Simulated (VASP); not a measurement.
# LaSiRu (P4/nmm) in VASP: relaxation of cell and atoms with PBEsol

Aim: the relaxation of cell and atoms of LaSiRu with PBEsol.

All numbers are computed with VASP 6.6.1; they aren't measurements. Logs are shortened: lines on timing, memory, paths and dates and some standing lists are left out, and cuts for length are marked.

## Step 1: The cell of the first run

Symmetry: P4/nmm, No. 129, tetragonal system. The conventional cell has a = 4.214 Å, b = 4.214 Å, c = 7.017 Å, α = 90.00°, β = 90.00°, γ = 90.00°. Within 4.0 Å of La (site symmetry 4mm) lie 4 Ru at 3.07 Å and 6 Si at 3.16 to 3.60 Å and 4 La at 3.92 Å. Within 3.2 Å of Si (site symmetry 4mm) lie 4 Ru at 2.42 Å and 4 La at 3.16 Å. Within 3.2 Å of Ru (site symmetry -4m2) lie 4 Si at 2.42 Å and 4 Ru at 2.98 Å and 4 La at 3.07 Å.

## Step 2: Relaxation of cell and atoms, PBEsol

INCAR reads:

```
SYSTEM = LaSiRu
PREC = Accurate
ENCUT = 500
EDIFF = 1E-7
ISMEAR = 0
SIGMA = 0.05
LREAL = .False.
LASPH = .True.
NELM = 200
ALGO = Normal
ISIF = 3
LWAVE = .False.
LCHARG = .False.
GGA = PS
IBRION = 2
NSW = 100
EDIFFG = -0.005
GGA_COMPAT = .False.
NELMIN = 4
LMAXMIX = 6
```

KPOINTS reads:

```
Automatic mesh
0
Gamma
  8 8 6
  0 0 0
```

POSCAR reads:

```
LaSiRu
1.0
    4.2141078342      0.0000000000      0.0000000000
    0.0000000000      4.2141078342      0.0000000000
    0.0000000000      0.0000000000      7.0171268738
La Si Ru
2 2 2
Direct
    0.5000000000      0.0000000000      0.6815795090
    0.0000000000      0.5000000000      0.3184204910
    0.5000000000      0.0000000000      0.1687017658
    0.0000000000      0.5000000000      0.8312982342
    0.0000000000      0.0000000000      0.0000000000
    0.5000000000      0.5000000000      0.0000000000
```

Potentials or basis: VASP PAW PBE potentials, release 64 (La, Si, Ru_pv).

The run is started by

```console
> cat potpaw_PBE.64/La/POTCAR potpaw_PBE.64/Si/POTCAR potpaw_PBE.64/Ru_pv/POTCAR > POTCAR
> mpirun -np 1 vasp_std > vasp.out
```

OUTCAR:

```text
SYSTEM = LaSiRu
   PREC = Accurate
   ENCUT = 500
   EDIFF = 1E-7
   ISMEAR = 0
   LREAL = .False.
   LASPH = .True.
   NELM = 200
   ISIF = 3
   GGA = PS
   IBRION = 2
   NSW = 100
   EDIFFG = -0.005
   NELMIN = 4

 ion  position               nearest neighbor table
   1  0.500  0.000  0.682-   5 3.07   6 3.07   6 3.07   5 3.07   4 3.16   4 3.16   4 3.16   4 3.16

   2  0.000  0.500  0.318-   5 3.07   6 3.07   5 3.07   6 3.07   3 3.16   3 3.16   3 3.16   3 3.16

   3  0.500  0.000  0.169-   5 2.42   6 2.42   6 2.42   5 2.42   2 3.16   2 3.16   2 3.16   2 3.16

   4  0.000  0.500  0.831-   5 2.42   6 2.42   5 2.42   6 2.42   1 3.16   1 3.16   1 3.16   1 3.16

   5  0.000  0.000  0.000-   3 2.42   4 2.42   4 2.42   3 2.42   6 2.98   6 2.98   6 2.98   6 2.98
                             1 3.07   2 3.07   2 3.07   1 3.07
   6  0.500  0.500  0.000-   3 2.42   4 2.42   3 2.42   4 2.42   5 2.98   5 2.98   5 2.98   5 2.98
                             2 3.07   1 3.07   2 3.07   1 3.07

  LATTYP: Found a simple tetragonal cell.
 ALAT       =     4.2141078342
 C/A-ratio  =     1.6651512372

  Lattice vectors:

 A1 = (   4.2141078342,   0.0000000000,   0.0000000000)
 A2 = (   0.0000000000,   4.2141078342,   0.0000000000)
 A3 = (   0.0000000000,   0.0000000000,   7.0171268738)

Analysis of symmetry for initial positions (statically):
=====================================================================
 Subroutine PRICEL returns:
 Original cell was already a primitive cell.

 Routine SETGRP: Setting up the symmetry group for a
 simple tetragonal supercell.

 Subroutine GETGRP returns: Found 16 space group operations
 (whereof  8 operations were pure point group operations)
 out of a pool of 16 trial point group operations.

The static configuration has the point symmetry D_2d.
 The point group associated with its full space group is D_4h.

Analysis of symmetry for dynamics (positions and initial velocities):
=====================================================================
 Subroutine PRICEL returns:
 Original cell was already a primitive cell.

 Routine SETGRP: Setting up the symmetry group for a
 simple tetragonal supercell.

 Subroutine GETGRP returns: Found 16 space group operations
 (whereof  8 operations were pure point group operations)
 out of a pool of 16 trial point group operations.

The dynamic configuration has the point symmetry D_2d.
 The point group associated with its full space group is D_4h.

 Subroutine INISYM returns: Found 16 space group operations
 (whereof  8 operations are pure point group operations),
 and found     1 'primitive' translations
[... 127 lines left out ...]
   LORBIT       =      0    0 simple, 1 ext, 2 COOP (PROOUT), +10 PAW based schemes
   GGA     = PS    functional components
   LHFCALC =     F    Hartree Fock is set to
   AEXX    =    0.0000 exact exchange contribution
   IVDW    =     0    specifies the selected vdW correction
   LEPSILON=     F    determine dielectric tensor
   LRPA    =     F    only Hartree local field effects (RPA)
 conjugate gradient relaxation of ions
 non-spin polarized calculation
 Gauss-broadening in eV      SIGMA  =   0.05
  energy-cutoff  :      500.00
  volume of cell :      124.62
 maximum number of plane-waves:      3185
 NGX is ok and might be reduce to    32
   NGX = 15   NGY = 15   NGZ = 25

--------------------------------------- Ionic step        1  -------------------------------------------

 number of electron      57.9999976 magnetization

 Free energy of the ion-electron system (eV)
  ---------------------------------------------------
  ext. energy  EPLUGINS =         0.00000000
  ---------------------------------------------------
  free energy    TOTEN  =       -47.32802444 eV

  energy without entropy =      -47.31834851  energy(sigma->0) =      -47.32318648

------------------------ aborting loop because EDIFF is reached ----------------------------------------

  FORCE on cell =-STRESS in cart. coord.  units (eV):
  Direction    XX          YY          ZZ          XY          YZ          ZX
  --------------------------------------------------------------------------------------
  -------------------------------------------------------------------------------------
  Total       -0.1724195     -0.1724195      0.1274125      0.0000000      0.0000000      0.0000000
  in kB       -2.2167996     -2.2167996      1.6381435      0.0000000      0.0000000      0.0000000
  external PRESSURE =      -0.9318185 kB  Pullay stress =       0.0000000 kB
[... 101 lines left out ...]
  FREE ENERGIE OF THE ION-ELECTRON SYSTEM (eV)
  ---------------------------------------------------
  free  energy   TOTEN  =       -47.3283014549 eV

  energy  without entropy=      -47.3187224284  energy(sigma->0) =      -47.32351194

[... ionic steps 4 to 7 ...]

--------------------------------------- Ionic step        8  -------------------------------------------

 number of electron      57.9999976 magnetization

------------------------ aborting loop because EDIFF is reached ----------------------------------------
[... 75 lines left out ...]
--------------------------------------- Ionic step       10  -------------------------------------------

 number of electron      57.9999975 magnetization

 Free energy of the ion-electron system (eV)
  ---------------------------------------------------
  ext. energy  EPLUGINS =         0.00000000
  ---------------------------------------------------
  free energy    TOTEN  =       -47.32839804 eV

  energy without entropy =      -47.31886723  energy(sigma->0) =      -47.32363263

 E-fermi :   9.3656     XC(G=0): -11.1330

 val. band max:        9.3614213892   @ k =   0.1250   0.1250   0.1667
 cond. band min:       9.3839283403   @ k =   0.5000   0.1250   0.3333
 fundamental gap:      0.0225069510
 Fermi energy:         9.3655621407

 k-point     1 :       0.0000    0.0000    0.0000
  band No.  band energies     occupation
      1     -32.9569      2.00000
      2     -32.9569      2.00000
      3     -32.7629      2.00000
      4     -32.7629      2.00000
      5     -32.7244      2.00000
      6     -32.6745      2.00000
[... 877 lines left out ...]
     33      11.2932      0.00000
     34      11.2932      0.00000

 [... further k-points ...]

------------------------ aborting loop because EDIFF is reached ----------------------------------------

  FORCE on cell =-STRESS in cart. coord.  units (eV):
  Direction    XX          YY          ZZ          XY          YZ          ZX
  --------------------------------------------------------------------------------------
  -------------------------------------------------------------------------------------
  Total       -0.0144988     -0.0144988      0.0072303      0.0000000      0.0000000     -0.0000000
  in kB       -0.1864352     -0.1864352      0.0929721      0.0000000      0.0000000     -0.0000000
  external PRESSURE =      -0.0932994 kB  Pullay stress =       0.0000000 kB
[... 21 lines left out ...]
  FREE ENERGIE OF THE ION-ELECTRON SYSTEM (eV)
  ---------------------------------------------------
  free  energy   TOTEN  =       -47.3283980421 eV

  energy  without entropy=      -47.3188672273  energy(sigma->0) =      -47.32363263

 reached required accuracy - stopping structural energy minimisation
```

It took 31 min on 1 thread of Intel Xeon 8259CL, shared host; peak memory 0.41 GiB.

What came out:

```
Free energy                           : -47.3284 eV
Relaxed volume                        : 20.77 Å³/atom
Relaxed cell                          : a = 4.209 Å, b = 4.209 Å, c = 7.033 Å, α = 90.00°, β = 90.00°, γ = 90.00°
Space group after relaxing (to 0.1 Å) : P4/nmm (No. 129)
Energy gained by relaxing             : 0.1 meV/atom
Ionic steps                           : 10
Pressure after relaxing               : 0.0 GPa
Largest force after relaxing          : 0.003 eV/Å
Band gap on the k mesh                : zero (bands 29 and 30 overlap by 1.05 eV)
```

Forces on the atoms (eV/Å):
```
La   0.000  0.000  0.003
La   0.000  0.000 -0.003
Si   0.000  0.000  0.001
Si   0.000  0.000 -0.001
Ru   0.000  0.000  0.000
Ru   0.000  0.000  0.000
```

Step by step:
| step | energy change (eV) | largest force (eV/Å) | pressure (GPa) | volume (Å³) |
| --- | --- | --- | --- | --- |
| 1 | 0.0000 | 0.0149 | -0.09 | 124.62 |
| 2 | -0.0003 | 0.0090 | 0.14 | 124.40 |
| 3 | -0.0003 | 0.0089 | 0.11 | 124.42 |
| 4 | -0.0003 | 0.0223 | -0.08 | 124.60 |
| 5 | -0.0004 | 0.0099 | 0.00 | 124.53 |
| 6 | -0.0004 | 0.0091 | 0.00 | 124.53 |
| 7 | -0.0003 | 0.0024 | 0.04 | 124.49 |
| 8 | -0.0004 | 0.0083 | 0.01 | 124.52 |
| 9 | -0.0004 | 0.0060 | 0.00 | 124.54 |
| 10 | -0.0004 | 0.0035 | -0.01 | 124.60 |

Final structure:
```
La Si Ru
1.0
     4.20912    0.00000    0.00000
     0.00000    4.20912    0.00000
     0.00000    0.00000    7.03286
La Si Ru
2 2 2
Direct
  0.50000 0.00000 0.68165
  0.00000 0.50000 0.31835
  0.50000 0.00000 0.16864
  0.00000 0.50000 0.83136
  0.00000 0.00000 0.00000
  0.50000 0.50000 0.00000
```

Caveat: the PAW data sets were made with another functional, which shifts forces and pressure a little; spin-orbit coupling is left out, which moves the levels of the heavy elements.

The gap in the log of VASP goes by the Fermi energy; the results here count the filled bands.